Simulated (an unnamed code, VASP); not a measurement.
# C (amorphous carbon) in two plane-wave programs

One calculation is typed for both programs; each brings its own data sets. How far apart do they land? The cell is taken from a series of runs on this material, whose earlier steps may have relaxed, scaled, displaced or heated it; both programs get it as it stands.

Main program and level: unnamed code; plane waves, with VASP 6.6.1 beside it; PBE.

## Step 1: The structure

The cell holds 220 atoms: 220 C. Its edges and angles: a = 11.455 Å, b = 11.455 Å, c = 11.455 Å, α = 90.0°, β = 90.0°, γ = 90.0°. As first built, before any earlier steps moved the atoms or strained the cell (in the runner's words): 220 atoms (220 C) placed at random at 2.92 g/cm^3, melted at 6000 K for 10 ps at fixed volume with the Tersoff potential (Tersoff, Phys. Rev. B 39, 5566 (1989)). Quenched from 6000 K to 300 K at 100 K/ps and fixed volume, held 5 ps, then minimised at fixed cell.

## Step 2: unnamed code: single point, PBE

The unnamed code runs on its default PAW (the set named soft_2) files.

A single point takes one fixed geometry, so differences don't come from the geometry; what else differs is listed under the comparison.

The input, input.yaml:

```yaml
crystal:
  lattice:
    - [11.4553, 0.0, 0.0]
    - [0.0, 11.4553, 0.0]
    - [0.0, 0.0, 11.4553]
  atoms:
    - { symbol: C, position: [0.19132, 0.93609, 0.59666] }
    - { symbol: C, position: [0.61259, 0.21159, 0.4017] }
    - { symbol: C, position: [0.74335, 0.95425, 0.80344] }
    - { symbol: C, position: [0.9331, 0.73611, 0.67499] }
    - { symbol: C, position: [0.07262, 0.39188, 0.4438] }
    - { symbol: C, position: [0.66913, 0.60376, 0.33143] }
    - { symbol: C, position: [0.70943, 0.07623, 0.82599] }
    - { symbol: C, position: [0.05256, 0.5239, 0.47753] }
    - { symbol: C, position: [0.51146, 0.89871, 0.12883] }
    - { symbol: C, position: [0.91965, 0.53692, 0.29084] }
    - { symbol: C, position: [0.34155, 0.96491, 0.38219] }
    - { symbol: C, position: [0.93302, 0.87397, 0.88907] }
    - { symbol: C, position: [0.93478, 0.52186, 0.4181] }
    - { symbol: C, position: [0.92719, 0.70095, 0.15096] }
    - { symbol: C, position: [0.53188, 0.99129, 0.6755] }
    - { symbol: C, position: [0.05586, 0.08571, 0.65024] }
    - { symbol: C, position: [0.22544, 0.663, 0.89903] }
    - { symbol: C, position: [0.04533, 0.88339, 0.36177] }
    - { symbol: C, position: [0.08452, 0.74414, 0.51331] }
    - { symbol: C, position: [0.66686, 0.49229, 0.72951] }
    - { symbol: C, position: [0.01412, 0.62691, 0.84241] }
    - { symbol: C, position: [0.52264, 0.10513, 0.92839] }
    - { symbol: C, position: [0.74722, 0.6068, 0.00869] }
    - { symbol: C, position: [0.67526, 0.23918, 0.96041] }
    - { symbol: C, position: [0.49336, 0.61338, 0.57092] }
    - { symbol: C, position: [0.57245, 0.91638, 0.0148] }
    - { symbol: C, position: [0.42182, 0.38038, 0.76413] }
    - { symbol: C, position: [0.26615, 0.37612, 0.55064] }
    - { symbol: C, position: [0.47683, 0.11168, 0.2572] }
    - { symbol: C, position: [0.75664, 0.9267, 0.68209] }
[... 184 atom lines left out ...]
    - { symbol: C, position: [0.58142, 0.42268, 0.029] }
    - { symbol: C, position: [0.12288, 0.05392, 0.77221] }
    - { symbol: C, position: [0.38872, 0.55056, 0.62326] }
    - { symbol: C, position: [0.66949, 0.35977, 0.70449] }
    - { symbol: C, position: [0.55818, 0.79762, 0.18847] }
    - { symbol: C, position: [0.65555, 0.47224, 0.3461] }
kpoints:
  mp_grid: { grid: [1, 1, 1] }
hamiltonian:
  xc: pbe
scf:
  occupations: { method: gaussian, width: 0.05 }
output:
  forces: true
  stress: true
  populations: true
  dos:
    method: { smearing: { sigma: 0.1 } }
    de: 0.1
    projected: { site_lists: { C: [C] } }
  eigenvalues: true
```

Started as:

```
dft run input.yaml --threads 4 --pin off --max-ram 8192MiB --backend cpu --events-out ev --progress --plain --runs-dir out
```

Numbers of over 12 decimals in the logs are rounded to 6 here.

The log of the run:

```text
Engine: dft, aarch64-unknown-linux-gnu
Pseudopotentials: kind: paw
Pseudopotential: C, paw, valence charge 4, recommended cutoff 420 eV (normal), C.paw
Functional definition: PBE
  parameter kappa = 0.804
  parameter beta = 0.066725
  exchange = pbe_x(kappa = kappa, mu = beta*pi^2/3)
  correlation = pbe_c(beta = beta)
Crystal: 220 atoms, lattice volume = 1503.209 Å³
Basis set: ecut = 420 eV, 29423 PW (Γ), exchange–correlation on 160×160×160 points (8 copies of the dense FFT grid, shifted against one another)
Bands: 660, of which v1, the nominal top of the filled ones, is band 440 counted from 1 (439 counted from 0)
Symmetry: 1 space group operations
Space group: P1 (ITA 1), of the structure as read, at distance tolerance 1.1e-4 Å
k-points: 1
Non-local potential: C, projectors of the file, l = 0: 2, l = 1: 2, l = 2: 1
PAW form: soft (Blöchl's): semilocal exchange-correlation on the pseudo side does not see the compensation charge
PAW one-centre angular grid: C, 110 points (default); XC on 64 Gauss nodes
Initial density: superposition of atomic densities (neutral atoms: chi_scale 0, normalization atom), corrected by the library's trained network
Initial wavefunctions: pseudopotential atomic-orbital guess
Functional: x = pbe(κ = 0.804, μ = 0.219515), c = pbe(β = 0.066725)
SCF iter   1: F=—  HF=-54995.585704 eV  |F-HF|=—  |Δ(HF+E_count)|=         —  Δρ=1.70e-2  dr2=1.05e1  ethr=1.77e-3  ⟨swp⟩=6.0  Hψ=2665  notcnv=0  defer=169
preconditioner: auto → Resta (q_TF=auto, 2.495 Å⁻¹)  ε∞=4.7  [insulator: Δε(μ)=0.078 eV  Ē_g=14.784 eV  σ=0.050 eV  W_gap=0.73  n_scr=388 (ndim 8)  ℏωp=28.4 eV  f_vac=0.002  D(μ)=32.74/eV (n_scr^D=202)  ε∞_Penn≈4.7]
SCF iter   2: F=—  HF=-54994.639300 eV  |F-HF|=—  |Δ(HF+E_count)|=   9.46e-1  Δρ=7.79e-3  dr2=2.05e0  ethr=1.19e-3  ⟨swp⟩=1.0  Hψ=759  notcnv=0  defer=173
SCF iter   3: F=—  HF=-54994.387175 eV  |F-HF|=—  |Δ(HF+E_count)|=   2.52e-1  Δρ=2.01e-3  dr2=6.27e-2  ethr=2.33e-4  ⟨swp⟩=3.0  Hψ=765  notcnv=0  defer=207
SCF iter   4: F=—  HF=-54994.380405 eV  |F-HF|=—  |Δ(HF+E_count)|=   6.77e-3  Δρ=6.18e-4  dr2=8.36e-3  ethr=7.13e-6  ⟨swp⟩=2.0  Hψ=801  notcnv=0  defer=207
SCF iter   5: F=—  HF=-54994.379926 eV  |F-HF|=—  |Δ(HF+E_count)|=   4.79e-4  Δρ=1.31e-4  dr2=2.99e-4  ethr=9.51e-7  ⟨swp⟩=2.0  Hψ=485  notcnv=0  defer=207
SCF iter   6: F=—  HF=-54994.379948 eV  |F-HF|=—  |Δ(HF+E_count)|=   2.14e-5  Δρ=3.60e-5  dr2=3.63e-5  ethr=3.40e-8  ⟨swp⟩=2.0  Hψ=895  notcnv=0  defer=207
SCF iter   7: F=—  HF=-54994.380062 eV  |F-HF|=—  |Δ(HF+E_count)|=   1.14e-4  Δρ=1.08e-5  dr2=2.90e-6  ethr=4.13e-9  ⟨swp⟩=3.0  Hψ=956  notcnv=0  defer=207
SCF iter   8: F=—  HF=-54994.380063 eV  |F-HF|=—  |Δ(HF+E_count)|=   5.87e-7  Δρ=3.07e-6  dr2=2.35e-7  ethr=3.29e-10  ⟨swp⟩=3.0  Hψ=964  notcnv=0  defer=207
SCF iter   9: F=-54994.380063 eV  HF=-54994.380063 eV  |F-HF|=1.33e-8  |Δ(HF+E_count)|=   3.83e-8  Δρ=9.83e-7  dr2=2.97e-8  ethr=1.14e-11  ⟨swp⟩=16.0  Hψ=3596  notcnv=0
SCF 1 converged in 9 iterations: F = -54994.380063 eV  dr2 = 2.97e-8
  greatest PAW one-centre occupation: 0.694 electrons in one spin orbital (limit 2), on the C atom at site 171 (counted from 0), in its partial waves of l = 0
SCF converged after 9 iterations
Free energy (F): -54994.380063 eV
Harris-Foulkes:  -54994.380063 eV  (|F-HF|=1.33e-8)
Internal energy: -54994.315405 eV  (E = F + TS)
E sigma→0 (E₀):  -54994.347734 eV
Entropy (-TS):   -0.064658 eV (-0.294 meV/atom)
Fermi energy:    10.811853 eV
--- Per-component energies (eV) ---
  E_band       = 1420.415961
  E_kinetic    = 19822.659627
  E_local      = -20764.533259  (includes V_loc(G=0)·N_el)
  E_nonlocal   = 5926.092013
  E_hartree    = 5461.575743
  E_xc         = -10539.644625
  E_vxc        = -13064.059199  (∫ρ·V_xc dr)
  E_paw        = -21796.130394  (= ΣΔE_a)
  E_vpaw       = -1422.897232  (= ΣTr[D̂ρ^β])
  E_aug_tail   = 0.001600  (compensation charges beyond the density's cutoff)
  E_ewald      = -33104.336110
  E_smearing   = -0.064658  (= −TS)
  E_closure    = -0.000000  (closes the sum)
  Σ components = -54994.380063   (vs F -54994.380063, Δ=0.00e0)
--- Forces (eV/Å), atoms counted from 1 ---
  atom   1  C      1.98771242    -1.07088360     0.18288301
  atom   2  C      0.86521898     0.43312148     1.85233659
  atom   3  C     -2.75456107    -0.47828684     1.55184231
  atom   4  C     -1.83327047    -0.04956084    -1.67174870
  atom   5  C      0.74810481    -1.47673312    -0.23906801
  atom   6  C     -1.58806898     0.43260232    -0.95062759
  atom   7  C     -0.23675422    -1.00244007    -2.37383747
  atom   8  C     -0.13299918     0.36214801    -0.20827523
  atom   9  C      1.49791531    -0.28454723    -0.83696206
  atom  10  C     -0.09785294    -2.30867997    -1.86552987
  atom  11  C      1.53375798    -0.84800903    -0.33270344
  atom  12  C      1.81612448     1.34634243     0.48374120
[...]
--- Löwdin populations: 220 sites ---
  site symbol       q [e]
     0      C      3.9541
     1      C      3.9636
     2      C      3.9285
     3      C      3.9752
     4      C      3.9243
     5      C      4.0015
     6      C      3.9403
     7      C      3.9600
     8      C      3.9764
     9      C      4.0759
    10      C      4.0360
    11      C      3.9753
    12      C      3.9752
    13      C      3.9265
    14      C      3.9819
    15      C      3.9675
    16      C      3.9790
    17      C      3.9363
    18      C      3.9887
    19      C      3.9916
    20      C      3.9749
    21      C      3.9353
    22      C      3.9397
    23      C      3.9665
[...]
212      C      4.0159
   213      C      3.9558
   214      C      3.9806
   215      C      4.0091
   216      C      3.9772
   217      C      4.0339
   218      C      3.9560
   219      C      3.9601
  spilling = 0.006350 (of n_electrons = 880.000000)
```

Elapsed: 44 s, on 4 threads of Arm Neoverse V2, shared host; peak memory 2.6 GiB.

## Step 3: VASP: single point, PBE

The same cell, functional, mesh and smearing now go to VASP, with its own data sets.

Lines of VASP's logs that name or quote its potential files are left out.

The input, INCAR:

```
SYSTEM = C
PREC = Accurate
ENCUT = 600
EDIFF = 1E-06
NELM = 120
ISMEAR = 0
SIGMA = 0.05
LREAL = Auto
ALGO = Normal
GGA = PE
NBANDS = 594
LORBIT = 11
LWAVE = .FALSE.
LCHARG = .FALSE.
ISIF = 2
LASPH = .TRUE.
GGA_COMPAT = .FALSE.
```

The input, POSCAR:

```
C
1.0
   11.4553000000      0.0000000000      0.0000000000
    0.0000000000     11.4553000000      0.0000000000
    0.0000000000      0.0000000000     11.4553000000
C
220
Direct
    0.1913200000      0.9360900000      0.5966600000
    0.6125900000      0.2115900000      0.4017000000
    0.7433500000      0.9542500000      0.8034400000
    0.9331000000      0.7361100000      0.6749900000
    0.0726200000      0.3918800000      0.4438000000
    0.6691300000      0.6037600000      0.3314300000
    0.7094300000      0.0762300000      0.8259900000
    0.0525600000      0.5239000000      0.4775300000
    0.5114600000      0.8987100000      0.1288300000
    0.9196500000      0.5369200000      0.2908400000
    0.3415500000      0.9649100000      0.3821900000
    0.9330200000      0.8739700000      0.8890700000
    0.9347800000      0.5218600000      0.4181000000
    0.9271900000      0.7009500000      0.1509600000
    0.5318800000      0.9912900000      0.6755000000
    0.0558600000      0.0857100000      0.6502400000
    0.2254400000      0.6630000000      0.8990300000
    0.0453300000      0.8833900000      0.3617700000
    0.0845200000      0.7441400000      0.5133100000
    0.6668600000      0.4922900000      0.7295100000
    0.0141200000      0.6269100000      0.8424100000
    0.5226400000      0.1051300000      0.9283900000
    0.7472200000      0.6068000000      0.0086900000
    0.6752600000      0.2391800000      0.9604100000
    0.4933600000      0.6133800000      0.5709200000
    0.5724500000      0.9163800000      0.0148000000
    0.4218200000      0.3803800000      0.7641300000
    0.2661500000      0.3761200000      0.5506400000
    0.4768300000      0.1116800000      0.2572000000
    0.7566400000      0.9267000000      0.6820900000
[... 184 atom lines left out ...]
    0.5814200000      0.4226800000      0.0290000000
    0.1228800000      0.0539200000      0.7722100000
    0.3887200000      0.5505600000      0.6232600000
    0.6694900000      0.3597700000      0.7044900000
    0.5581800000      0.7976200000      0.1884700000
    0.6555500000      0.4722400000      0.3461000000
```

The input, KPOINTS:

```
Automatic mesh
0
Gamma
1 1 1
0 0 0
```

The projector-augmented-wave data sets are C (PBE family, release 64).

Started as:

```
export OMP_NUM_THREADS=3
mpirun -np 1 vasp_gam
```

The log of the run:

```text
[banner, memory and clock lines left out]
running    1 mpi-ranks, on    1 nodes
[...]
Offloading initialized ...    1 GPUs detected
[...]
LDA part: xc-table for (Slater+PW92), standard interpolation
 POSCAR, INCAR and KPOINTS ok, starting setup
[...]
entering main loop
       N       E                     dE             d eps       ncg     rms          rms(c)
DAV:   1     0.650546758654E+04    0.65055E+04   -0.57492E+05  1188   0.170E+03
DAV:   2    -0.124771114134E+04   -0.77532E+04   -0.72532E+04  1518   0.363E+02
DAV:   3    -0.187790541765E+04   -0.63019E+03   -0.60410E+03  1440   0.980E+01
DAV:   4    -0.189654614160E+04   -0.18641E+02   -0.18439E+02  1424   0.175E+01
[...]
DAV:  19    -0.181758923464E+04   -0.69245E-05   -0.50724E-05  1368   0.117E-02    0.123E-02
DAV:  20    -0.181758923505E+04   -0.40721E-06   -0.11049E-05  1344   0.543E-03    0.742E-03
DAV:  21    -0.181758923528E+04   -0.23022E-06   -0.32546E-06   960   0.291E-03
   1 F= -.18175892E+04 E0= -.18175569E+04  d E =-.647638E-01
```

OUTCAR, selected parts (step 3):

```text
  FREE ENERGIE OF THE ION-ELECTRON SYSTEM (eV)
  ---------------------------------------------------
  free  energy   TOTEN  =     -1817.5892352810 eV

  energy  without entropy=    -1817.5244714409  energy(sigma->0) =    -1817.55685336
```

The gap is under twice the smearing width, so the edge states are partly filled and the run can't tell a small gap from a semimetal.

## Step 4: Side by side

Known differences besides the potentials themselves: the cutoff is 420 eV in the unnamed code and 600 eV in VASP (PREC = Accurate, projectors in real space). Total energies have different zeros and are not compared.

Compared:

```tsv
quantity	unnamed code	VASP	difference
pressure (GPa)	-1.45	-1.45	0.00
```

Forces on 10 of the 220 atoms, those with the largest forces and the largest differences (eV/Å; atoms numbered as in POSCAR):

```tsv
atom	unnamed code x, y, z	VASP x, y, z
C27	2.746, -1.539, 2.546	2.775, -1.560, 2.541
C29	-3.269, -1.922, 1.520	-3.280, -1.922, 1.543
C110	3.484, -1.534, 1.793	3.456, -1.526, 1.792
C119	-3.765, 1.188, 0.653	-3.752, 1.182, 0.638
C132	-0.344, 1.779, -2.214	-0.350, 1.778, -2.175
C150	-2.952, -3.986, 0.260	-2.955, -4.006, 0.277
C157	0.718, 0.378, 0.599	0.700, 0.348, 0.569
C196	3.181, 1.442, -1.801	3.189, 1.442, -1.796
C211	0.899, -1.185, 1.148	0.865, -1.191, 1.138
C215	0.804, -1.871, -3.520	0.808, -1.889, -3.530
```

The forces differ by 13 meV/Å r.m.s., which is 1.0 % of the r.m.s. force of 1.263 eV/Å (both taken over all components).

## Step 5: Results

| Quantity | Value |
| --- | --- |
| r.m.s. force difference (single point, PBE) | 1.00 % of the r.m.s. force |

The r.m.s. force difference is 1.00 % of the r.m.s. force (single point, PBE), within the 3 % picked in this series as the mark of a large difference. Such differences can come from data sets, numerical settings and the points named under the comparisons, not from the functional's error against experiment.

[Lines on the potential files, build, host, timing and source positions are cut from VASP's logs without a mark.]

[Logs are printed without paths, hosts, clocks, repeated set-up lines and the standing remarks that a program may print on its own settings, such as how far it seeks lower states.]

[Hosts, paths, dates, database ids (printed as entryN), source tags and the programs' standing remarks are cut or masked in the printed files.]

[VASP runs that did not converge can be left out without a line of their own.]
